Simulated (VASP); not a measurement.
VASP 6.6.1 run: LaAs

INCAR

```
PREC = Accurate
NBANDS = 15
NELM = 61
EDIFF = 1E-7
NSW = 0
GGA = PE
LCHARG = .FALSE.
SIGMA = 0.02
LREAL = .FALSE.
IBRION = -1
LASPH = .TRUE.
ISMEAR = -1
ENCUT = 520
ISIF = 2
LWAVE = .FALSE.
MAGMOM = 1
ISPIN = 2
```

KPOINTS

```
KPOINTS created by Atomic Simulation Environment
0
Gamma
8 8 8
0 0 0
```

POSCAR

```
La As
 1.0000000000000000
     0.0000000000000000    2.9605760084999999    3.1020285085000001
     2.9605760084999999    0.0000000000000000    3.1020285085000001
     2.9605760084999999    2.9605760084999999    0.0000000000000000
 La  As
   1   1
Cartesian
  2.9605760084999995  2.9605760084999995  3.1020285085000001
  0.0000000000000000  0.0000000000000000  0.0000000000000000
```

The recommended PBE PAW datasets give the neutral cell 16 valence electrons.

Command

```
mpirun -np 1 vasp_std
```

Standard output (part)

```
POSCAR found type information on POSCAR LaAs
 POSCAR found :  2 types and       2 ions
|     EEEEEEE  RRRRRR   RRRRRR   OOOOOOO  RRRRRR      ###     ###     ###     |
|     E        R     R  R     R  O     O  R     R     ###     ###     ###     |
|     E        R     R  R     R  O     O  R     R     ###     ###     ###     |
|     EEEEE    RRRRRR   RRRRRR   O     O  RRRRRR       #       #       #      |
|     E        R    R   R    R   O     O  R    R      ###     ###     ###     |
|     EEEEEEE  R     R  R     R  OOOOOOO  R     R     ###     ###     ###     |
|     ERROR: You have set 1 value(s) for MAGMOM; however for                  |
|     spin-polarized calculations (ISPIN=2), MAGMOM has to be a list of       |
|     NIONS values. NIONS=2 in your calculation.                              |
|       ---->  I REFUSE TO CONTINUE WITH THIS SICK JOB ... BYE!!! <----       |
```

VASP stopped before the first electronic step.

Q: Why shouldn't this run be trusted?

A: Too few starting moments. VASP stopped before the first electronic step.

Time and hardware: the VASP run behind this (2 atoms in its input) lasted 0.8 s of wall time on one MPI rank of Intel Xeon Platinum 8488C. The host was shared, so the time is rough.
